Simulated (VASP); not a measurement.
# CaO (Lime): energy above the lowest point, PBE against volume, fitted and tested on a withheld row

System: CaO (Lime), 1 Ca and 1 O in the cell, space group Fm-3m. From the study “RPA total energies of CaO (Lime)”.

Method: exact exchange and RPA correlation on PBE orbitals, beside r2SCAN, beside HSE06; plane waves and PAW (VASP 6.6.1). Exact exchange and correlation are taken on one coarse mesh and aren't self-consistent; the correlation energy is extrapolated in the response cutoff by the program, which at the first volume adds -1737 meV an atom to the value at the highest cutoff and varies with the volume; a small fit error says nothing about that part. NBANDS follows the largest plane-wave count of any k point, which rises in steps with the volume.

Computed values, one withheld:

```tsv
volume (Å³/atom)	energy above the lowest point, PBE (meV/atom)
13.1	24.64
13.518	?
13.937	0.00
14.355	1.68
14.773	10.99
```

Q: Choose a law, fit it, and give the withheld energy above the lowest point, PBE (volume = 13.518 Å³/atom).

**Law.** Energy against volume follows the Birch–Murnaghan form, which is a polynomial in the Eulerian strain: second order (which fixes B′ at 4), a parabola in t = (V/13.937)^(−2/3) − 1. In symbols, E = c0 + c1 t + c2 t², with energy above the lowest point, PBE in meV/atom.

**Fit.** Least squares on 4 rows gives c0 = -0.0017966, c1 = 125.914 and c2 = 10880.4.

```tsv
volume (Å³/atom)	t	computed	fit	computed − fit
13.1	0.042154	24.64	24.640	0.000
13.937	0	0.00	-0.002	0.002
14.355	-0.019508	1.68	1.683	-0.003
14.773	-0.038092	10.99	10.989	0.001
```

The slope vanishes at t = -0.005786, so the minimum lies at V = 13.937 × (1 + t)^(−3/2) = 14.06 Å³/atom. There B = V d²E/dV² = (4/9)(1 + t)² (d²E/dt²) / V = 109 GPa.

**Prediction.** At volume = 13.518 Å³/atom, t = 0.020559, so the law predicts 7.185 meV/atom. The computed value is 7.04 meV/atom, 0.145 below the prediction. The row lies between fitted rows, so this is an interpolation.

Wall times in the study that this comes from, which may hold more runs than are used here (VASP, PBE, CaO, 2 atoms, k-mesh 4×4×4, cutoff 460 eV), all on 8 MPI ranks of Intel Xeon Platinum 8488C (Sapphire Rapids), shared host:

| run | bands | screening cutoff | runs | wall time |
| --- | --- | --- | --- | --- |
| SCF | – | – | 10 | 4.8 to 6 s each |
| empty bands | – | – | 5 | 5.6 to 7.6 s each |
| ALGO = ACFDT | 600 | 200 eV | 1 | 44 s |
| ALGO = ACFDT | 616 | 200 eV | 1 | 46 s |
| ALGO = ACFDT | 632 | 200 eV | 1 | 49 s |
| ALGO = ACFDT | 648 | 200 eV | 1 | 58 s |
| ALGO = ACFDT | 680 | 200 eV | 1 | 69 s |

Each time is that of one step. Some steps read the files of earlier runs, which need not all be listed here.

[Lines on the potential files, build, host, timing and source positions are cut from VASP's logs without a mark.]

[Logs are printed without paths, hosts, clocks, repeated set-up lines and the standing remarks that a program may print on its own settings, such as how far it seeks lower states.]

[Hosts, paths, dates, database ids (printed as entryN), source tags and the programs' standing remarks are cut or masked in the printed files.]

[Pressures printed for these runs are not shown converged in the cutoff: they can be off by several GPa and have the wrong sign.]
